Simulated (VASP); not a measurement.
# YAu (P4/mmm) in VASP: notebook

Runs on YAu. Level: r2SCAN. Tasks: single point.

All numbers are computed with VASP 6.6.1; they aren't measurements. Logs are shortened: lines on timing, memory, paths and dates and some standing lists are left out, and cuts for length are marked.

### 1 The cell of the first run

The structure is tetragonal, space group P4/mmm (No. 123). Conventional cell: a = 3.995 Å, b = 3.995 Å, c = 2.824 Å, α = 90.00°, β = 90.00°, γ = 90.00°. Y (site symmetry 4/mmm) has 2 Y at 2.82 Å and 8 Au at 3.16 Å within 3.7 Å. Au (site symmetry 4/mmm) has 2 Au at 2.82 Å and 8 Y at 3.16 Å within 3.7 Å.

### 2 Single point, r2SCAN

File POSCAR:

```
YAu
1.0
    3.9950435391      0.0000000000      0.0000000000
    0.0000000000      3.9950435391      0.0000000000
    0.0000000000      0.0000000000      2.8244957821
Y Au
1 1
Direct
    0.5000000000      0.5000000000      0.5000000000
    0.0000000000      0.0000000000      0.0000000000
```

File INCAR.step1:

```
SYSTEM = YAu
  PREC = Accurate
  ENCUT = 520
  ISMEAR = 0
  SIGMA = 0.15
  LREAL = .False.
  LASPH = .True.
  NELM = 80
  NBANDS = 18
  GGA = PE
  ALGO = Normal
  EDIFF = 1E-4
  LWAVE = .True.
  LCHARG = .False.
```

File INCAR.step2:

```
SYSTEM = YAu
  PREC = Accurate
  ENCUT = 520
  EDIFF = 1E-6
  ISMEAR = 0
  SIGMA = 0.15
  LREAL = .False.
  LASPH = .True.
  NELM = 80
  ALGO = Normal
  ISIF = 2
  LWAVE = .False.
  LCHARG = .False.
  METAGGA = R2SCAN
  LMIXTAU = .True.
  NBANDS = 18
  ISTART = 1
```

File KPOINTS:

```
Automatic mesh
0
Gamma
  16 16 16
  0 0 0
```

Potentials or basis: VASP PAW PBE potentials, release 64 (Y_sv, Au).

Started as:

```
$ cat potpaw_PBE.64/Y_sv/POTCAR potpaw_PBE.64/Au/POTCAR > POTCAR
$ cp INCAR.step1 INCAR
$ mpirun -np 1 vasp_std > vasp.out
$ cp INCAR.step2 INCAR
$ mpirun -np 1 vasp_std > vasp.out
```

OUTCAR:

```text
SYSTEM = YAu
   PREC = Accurate
   ENCUT = 520
   EDIFF = 1E-6
   ISMEAR = 0
   LREAL = .False.
   LASPH = .True.
   NELM = 80
   ISIF = 2
   METAGGA = R2SCAN
   ISTART = 1

 ion  position               nearest neighbor table
   1  0.500  0.500  0.500-   2 3.16   2 3.16   2 3.16   2 3.16   2 3.16   2 3.16   2 3.16   2 3.16

   2  0.000  0.000  0.000-   1 3.16   1 3.16   1 3.16   1 3.16   1 3.16   1 3.16   1 3.16   1 3.16

  LATTYP: Found a simple tetragonal cell.
 ALAT       =     3.9950435391
 C/A-ratio  =     0.7070000000

  Lattice vectors:

 A1 = (   3.9950435391,   0.0000000000,   0.0000000000)
 A2 = (   0.0000000000,   3.9950435391,   0.0000000000)
 A3 = (   0.0000000000,   0.0000000000,   2.8244957821)

Analysis of symmetry for initial positions (statically):
=====================================================================
 Subroutine PRICEL returns:
 Original cell was already a primitive cell.

 Routine SETGRP: Setting up the symmetry group for a
 simple tetragonal supercell.

 Subroutine GETGRP returns: Found 16 space group operations
 (whereof 16 operations were pure point group operations)
 out of a pool of 16 trial point group operations.

The static configuration has the point symmetry D_4h.

Analysis of symmetry for dynamics (positions and initial velocities):
=====================================================================
 Subroutine PRICEL returns:
 Original cell was already a primitive cell.

 Routine SETGRP: Setting up the symmetry group for a
 simple tetragonal supercell.

 Subroutine GETGRP returns: Found 16 space group operations
 (whereof 16 operations were pure point group operations)
 out of a pool of 16 trial point group operations.

The dynamic configuration has the point symmetry D_4h.

 Subroutine INISYM returns: Found 16 space group operations
 (whereof 16 operations are pure point group operations),
 and found     1 'primitive' translations

----------------------------------------------------------------------------------------

                                     Primitive cell

  volume of cell :      45.0800

  direct lattice vectors                    reciprocal lattice vectors
     3.995043539  0.000000000  0.000000000     0.250310163  0.000000000  0.000000000
     0.000000000  3.995043539  0.000000000     0.000000000  0.250310163  0.000000000
     0.000000000  0.000000000  2.824495782     0.000000000  0.000000000  0.354045492

  length of vectors
     3.995043539  3.995043539  2.824495782     0.250310163  0.250310163  0.354045492

  position of ions in fractional coordinates (direct lattice)
     0.500000000  0.500000000  0.500000000
     0.000000000  0.000000000  0.000000000

  ion indices of the primitive-cell ions
   primitive index   ion index
                 1           1
                 2           2

----------------------------------------------------------------------------------------

 KPOINTS: Automatic mesh

Automatic generation of k-mesh.
 Grid dimensions read from file:
 generate k-points for:   16   16   16

 Generating k-lattice:

  Cartesian coordinates                     Fractional coordinates (reciprocal lattice)
     0.015644385  0.000000000  0.000000000     0.062500000  0.000000000  0.000000000
     0.000000000  0.015644385  0.000000000     0.000000000  0.062500000  0.000000000
     0.000000000  0.000000000  0.022127843     0.000000000  0.000000000  0.062500000

  Length of vectors
     0.015644385  0.015644385  0.022127843

  Shift w.r.t. Gamma in fractional coordinates (k-lattice)
     0.000000000  0.000000000  0.000000000

 Subroutine IBZKPT returns following result:
 ===========================================

 Found    405 irreducible k-points:

 Following reciprocal coordinates:
            Coordinates               Weight
  0.000000  0.000000  0.000000      1.000000
  0.062500  0.000000  0.000000      4.000000
  0.125000  0.000000  0.000000      4.000000
  0.187500  0.000000  0.000000      4.000000
  0.250000  0.000000  0.000000      4.000000
  0.312500  0.000000  0.000000      4.000000
[... 16 lines left out ...]
  0.437500  0.125000  0.000000      8.000000
  0.500000  0.125000  0.000000      4.000000
 [... further k-points ...]
   k-points           NKPTS =    405   k-points in BZ     NKDIM =    405   number of bands    NBANDS=     18
   number of dos      NEDOS =    301   number of ions     NIONS =      2
   total plane-waves  NPLWV =  21600
   dimension x,y,z NGX =    30 NGY =   30 NGZ =   24
   dimension x,y,z NGXF=    60 NGYF=   60 NGZF=   48
   ions per type =               1   1
   NGX,Y,Z   is equivalent  to a cutoff of  12.48, 12.48, 14.13 a.u.
   NGXF,Y,Z  is equivalent  to a cutoff of  24.97, 24.97, 28.25 a.u.
 SYSTEM =  YAu
   PREC   = accura    normal or accurate (medium, high low for compatibility)
   ISTART =      1    job   : 0-new  1-cont  2-samecut
   ICHARG =      0    charge: 1-file 2-atom 10-const
   ISPIN  =      1    spin polarized calculation?
   LNONCOLLINEAR =      F non collinear calculations
   LSORBIT =      F    spin-orbit coupling
   LASPH  =      T    aspherical Exc in radial PAW
   ENCUT  =  520.0 eV  38.22 Ry    6.18 a.u.   7.43  7.43  5.25*2*pi/ulx,y,z
   NELM   =     80;   NELMIN=  2; NELMDL=  0     # of ELM steps
   EDIFF  = 0.1E-05   stopping-criterion for ELM
   LREAL  =      F    real-space projection
[... 7 lines left out ...]
   TEBEG  =    0.0;   TEEND  =   0.0 temperature during run
   PSTRESS=    0.0 pullay stress
   NELECT =      22.0000    total number of electrons
   NUPDOWN=      -1.0000    fix difference up-down
   EMIN   =  10.00;   EMAX   =-10.00  energy-range for DOS
   EFERMI =   0.00;   METHOD = LEGACY
   ISMEAR =     0;   SIGMA  =   0.15  broadening in eV -4-tet -1-fermi 0-gaus
   EFERMI_NEDOS =   21; number of points for ismear=-14 and -15
   IALGO  =     38    algorithm
   IMIX   =      4    mixing-type and parameters
     AMIX     =   0.40;   BMIX     =  1.00
     AMIX_MAG =   1.60;   BMIX_MAG =  1.00
  volume/ion in A,a.u.               =      22.54       152.11
  Fermi-wavevector in a.u.,A,eV,Ry     =   1.288905  2.435678 22.603050  1.661277
  Thomas-Fermi vector in A             =   2.420831
   LORBIT       =      0    0 simple, 1 ext, 2 COOP (PROOUT), +10 PAW based schemes
   METAGGA = R2SCAN    functional components
   LHFCALC =     F    Hartree Fock is set to
   AEXX    =    0.0000 exact exchange contribution
   IVDW    =     0    specifies the selected vdW correction
   LEPSILON=     F    determine dielectric tensor
   LRPA    =     F    only Hartree local field effects (RPA)
 non-spin polarized calculation
 Gauss-broadening in eV      SIGMA  =   0.15
  energy-cutoff  :      520.00
  volume of cell :       45.08
 maximum number of plane-waves:      1248
 NGX is ok and might be reduce to    30
   NGX = 15   NGY = 15   NGZ = 11

 number of electron      22.0000003 magnetization

 Free energy of the ion-electron system (eV)
  ---------------------------------------------------
  ext. energy  EPLUGINS =         0.00000000
  ---------------------------------------------------
  free energy    TOTEN  =       -71.95339157 eV

  energy without entropy =      -71.93405511  energy(sigma->0) =      -71.94372334

 E-fermi :   6.0896     XC(G=0): -11.8214

 val. band max:        6.0851749450   @ k =   0.4375   0.3125   0.0625
 cond. band min:       6.0962417767   @ k =   0.3750   0.3750   0.0625
 fundamental gap:      0.0110668317
 Fermi energy:         6.0895842474

 k-point     1 :       0.0000    0.0000    0.0000
  band No.  band energies     occupation
      1     -38.2872      2.00000
      2     -17.5480      2.00000
      3     -17.5480      2.00000
      4     -16.5864      2.00000
      5      -1.8304      2.00000
      6      -0.1059      2.00000
[... 10 lines left out ...]
     17      12.4925      0.00000
     18      15.5600      0.00000

 k-point     2 :       0.0625    0.0000    0.0000
  band No.  band energies     occupation
      1     -38.2869      2.00000
      2     -17.5537      2.00000
      3     -17.5480      2.00000
      4     -16.5862      2.00000
      5      -1.7891      2.00000
      6      -0.0907      2.00000
[... 10 lines left out ...]
     17      12.4858      0.00000
     18      15.7655      0.00000

 k-point     3 :       0.1250    0.0000    0.0000
  band No.  band energies     occupation
      1     -38.2862      2.00000
      2     -17.5699      2.00000
      3     -17.5480      2.00000
      4     -16.5858      2.00000
      5      -1.6704      2.00000
      6      -0.0433      2.00000
[... 10 lines left out ...]
     17      12.4668      0.00000
     18      16.1944      0.00000

 k-point     4 :       0.1875    0.0000    0.0000
  band No.  band energies     occupation
      1     -38.2851      2.00000
      2     -17.5940      2.00000
      3     -17.5480      2.00000
      4     -16.5852      2.00000
      5      -1.4915      2.00000
      6       0.0422      2.00000
[... 375 lines left out ...]
      4     -16.5823      2.00000
      5      -0.9380      2.00000
      6       0.5931      2.00000
[... 10 lines left out ...]
     17      14.0813      0.00000
     18      15.9116      0.00000

 k-point    23 :       0.4375    0.1250    0.0000
  band No.  band energies     occupation
      1     -38.2798      2.00000
      2     -17.6843      2.00000
      3     -17.5645      2.00000
      4     -16.5818      2.00000
      5      -0.8661      2.00000
      6       0.7186      2.00000
[... 10 lines left out ...]
     17      14.2681      0.00000
     18      15.9248      0.00000

 k-point    24 :       0.5000    0.1250    0.0000
  band No.  band energies     occupation
      1     -38.2795      2.00000
      2     -17.6896      2.00000
      3     -17.5643      2.00000
      4     -16.5817      2.00000
      5      -0.8425      2.00000
      6       0.7671      2.00000
[... 10 lines left out ...]
     17      14.2854      0.00000
     18      15.9922      0.00000

 [... further k-points ...]

------------------------ aborting loop because EDIFF is reached ----------------------------------------

  FORCE on cell =-STRESS in cart. coord.  units (eV):
  Direction    XX          YY          ZZ          XY          YZ          ZX
  --------------------------------------------------------------------------------------
  -------------------------------------------------------------------------------------
  Total       -1.8611584     -1.8611584      5.3521045      0.0000000     -0.0000000     -0.0000000
  in kB      -66.1469696    -66.1469696    190.2178194      0.0000000     -0.0000000     -0.0000000
  external PRESSURE =      19.3079601 kB  Pullay stress =       0.0000000 kB

 VOLUME and BASIS-vectors are now :
 -----------------------------------------------------------------------------
  energy-cutoff  :      520.00
  volume of cell :       45.08
      direct lattice vectors                 reciprocal lattice vectors
     3.995043539  0.000000000  0.000000000     0.250310163  0.000000000  0.000000000
     0.000000000  3.995043539  0.000000000     0.000000000  0.250310163  0.000000000
     0.000000000  0.000000000  2.824495782     0.000000000  0.000000000  0.354045492

 POSITION                                       TOTAL-FORCE (eV/Angst)
 -----------------------------------------------------------------------------------
      1.99752      1.99752      1.41225         0.000000      0.000000      0.000000
      0.00000      0.00000      0.00000         0.000000      0.000000      0.000000
 -----------------------------------------------------------------------------------
    total drift:                                0.000000      0.000000      0.000000

  FREE ENERGIE OF THE ION-ELECTRON SYSTEM (eV)
  ---------------------------------------------------
  free  energy   TOTEN  =       -71.9533915703 eV

  energy  without entropy=      -71.9340551081  energy(sigma->0) =      -71.94372334
```

Run time: 24 min. Hardware: 1 thread of Intel Xeon 8259CL, shared host; peak memory 0.5 GiB.

Results:

```yaml
Free_energy: -71.9534 eV
Pressure: 1.9 GPa
Band_gap_on_the_k_mesh: zero (bands 11 and 12 overlap by 3.23 eV)
```

Stress tensor (GPa, compression positive):
```
-6.61  0.00  0.00
 0.00 -6.61  0.00
 0.00  0.00 19.02
```

Caveat: the stress differs along the axes, from -7 to 19 GPa; the PAW data sets were made with another functional, which shifts forces and pressure a little; spin-orbit coupling is left out, which moves the levels of the heavy elements.

### 3 Single point, r2SCAN

File POSCAR:

```
YAu
1.0
    3.1708681583      0.0000000000      0.0000000000
    0.0000000000      3.1708681583      0.0000000000
    0.0000000000      0.0000000000      4.4836075759
Y Au
1 1
Direct
    0.5000000000      0.5000000000      0.5000000000
    0.0000000000      0.0000000000      0.0000000000
```

File INCAR.step1:

```
ALGO     = Normal         # electronic algorithm
EDIFF    = 1E-4           # SCF threshold, eV
ENCUT    = 520            # plane-wave cutoff, eV
GGA      = PE             # functional
ISMEAR   = 0              # smearing method
LASPH    = True           # aspherical terms in the spheres
LCHARG   = False          # write CHGCAR
LREAL    = False          # projectors in reciprocal space
LWAVE    = True           # write WAVECAR
NBANDS   = 18             # bands
NELM     = 60             # most SCF steps
PREC     = Accurate       # precision mode
SIGMA    = 0.15           # smearing width, eV
```

File INCAR.step2:

```
ALGO     = Normal         # electronic algorithm
EDIFF    = 1E-6           # SCF threshold, eV
ENCUT    = 520            # plane-wave cutoff, eV
ISIF     = 2              # what is computed and relaxed
ISMEAR   = 0              # smearing method
ISTART   = 1            
LASPH    = True           # aspherical terms in the spheres
LCHARG   = True           # write CHGCAR
LELF     = True           # ELF
LMIXTAU  = True         
LREAL    = False          # projectors in reciprocal space
LVHAR    = True         
LWAVE    = False          # write WAVECAR
METAGGA  = R2SCAN         # meta-GGA
NBANDS   = 18             # bands
NELM     = 60             # most SCF steps
PREC     = Accurate       # precision mode
SIGMA    = 0.15           # smearing width, eV
```

File KPOINTS:

```
k-points
0
Gamma
  16 16 16
```

Potentials or basis: VASP PAW PBE potentials, release 64 (Y_sv, Au).

Started as:

```
$ cat potpaw_PBE.64/Y_sv/POTCAR potpaw_PBE.64/Au/POTCAR > POTCAR
$ cp INCAR.step1 INCAR
$ mpirun -np 1 vasp_std > vasp.out
$ cp INCAR.step2 INCAR
$ mpirun -np 1 vasp_std > vasp.out
```

Wall time 17 min (1 thread of Intel Xeon 8259CL, shared host); peak memory 0.49 GiB.

The run converged. Its results:

- Free energy: -72.2377 eV
- Pressure: -0.3 GPa
- Band gap on the k mesh: zero (bands 11 and 12 overlap by 2.71 eV)

Stress tensor (GPa, compression positive):
```
 4.42  0.00  0.00
 0.00  4.42  0.00
 0.00  0.00 -9.65
```

Levels at points of the mesh, in eV from the Fermi level:
| k point | band 9 | band 10 | band 11 | band 12 | band 13 | band 14 |
| --- | --- | --- | --- | --- | --- | --- |
| (0.00, 0.00, 0.00) | -4.29 | -3.62 | 0.10 | 0.59 | 1.84 | 5.05 |
| (0.50, 0.00, 0.00) | -4.06 | -2.46 | -1.48 | -0.76 | 0.49 | 2.91 |
| (0.50, 0.50, 0.00) | -2.89 | -1.11 | 1.72 | 1.72 | 3.13 | 3.13 |
| (0.00, 0.00, 0.50) | -4.15 | -3.89 | -3.61 | -0.31 | 2.19 | 3.56 |
| (0.50, 0.00, 0.50) | -4.23 | -1.92 | -0.20 | 0.51 | 0.59 | 3.72 |
| (0.50, 0.50, 0.50) | -2.89 | -2.43 | -0.99 | -0.99 | 1.68 | 4.28 |

Caveat: the stress differs along the axes, from -10 to 4 GPa; the PAW data sets were made with another functional, which shifts forces and pressure a little; spin-orbit coupling is left out, which moves the levels of the heavy elements.
